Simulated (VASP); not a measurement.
Wanted: the native input for a VASP 6.6.1 run.

* Task: single point
* Functional: PBEsol
* Potentials or basis: VASP PAW PBE potentials, release 64 (Ta_pv, Ag, O)
* Cutoff: 520 eV
* k mesh: 8 × 8 × 8
* Occupations: gaussian, width 0.05 eV
* Spin: no spin polarisation
* Dipole correction: no
* Further INCAR settings: ALGO = Fast; EDIFF = 1e-06; NBANDS = 28

The structure of TaAgO3 lies in POSCAR:

```
TaAgO3
1.0
    3.9993700000      0.0000000000      0.0000000000
    0.0000000000      3.9993700000      0.0000000000
    0.0000000000      0.0000000000      3.6794204000
Ta Ag O
1 1 3
Direct
    0.0000000000      0.0000000000      0.0000000000
    0.5000000000      0.5000000000      0.5000000000
    0.0000000000      0.0000000000      0.5000000000
    0.0000000000      0.5000000000      0.0000000000
    0.5000000000      0.0000000000      0.0000000000
```

Measurements of this composition are mostly on another form, of space group No. 161.

The cell isn't the ideal one: strain +0.000 along x and y, -0.080 along z, atoms carried along.

These files were run (other wordings do the same):

INCAR

```
SYSTEM = TaAgO3
  ALGO = Fast
  EDIFF = 1E-6
  ENCUT = 520
  GGA = PS
  ISIF = 2
  ISMEAR = 0
  LASPH = .True.
  LCHARG = .False.
  LREAL = .False.
  LWAVE = .False.
  NBANDS = 28
  NELM = 80
  PREC = Accurate
  SIGMA = 0.05
```

KPOINTS

```
k-points
0
Gamma
  8 8 8
  0 0 0
```

Potentials or basis: VASP PAW PBE potentials, release 64 (Ta_pv, Ag, O).

Launch:

```console
$ cat potpaw_PBE.64/Ta_pv/POTCAR potpaw_PBE.64/Ag/POTCAR potpaw_PBE.64/O/POTCAR > POTCAR
$ mpirun -np 1 vasp_std > vasp.out
```

It gave:

```json
{"Pressure": "15.7 GPa", "Band gap on the k mesh": "1.50 eV, indirect (least direct gap 1.89 eV)"}
```

Caveat: so large a pressure means that the cell lies far from this level's equilibrium, or that cutoff or potentials fall short; the potentials were made for another functional, which shifts forces and pressure; spin-orbit coupling is left out, which moves the levels of the heavy elements.

Run time: 66 s on 1 thread of Intel(R) Xeon(R) Platinum 8559C (Emerald Rapids), on a shared host, peak memory 0.24 GiB.
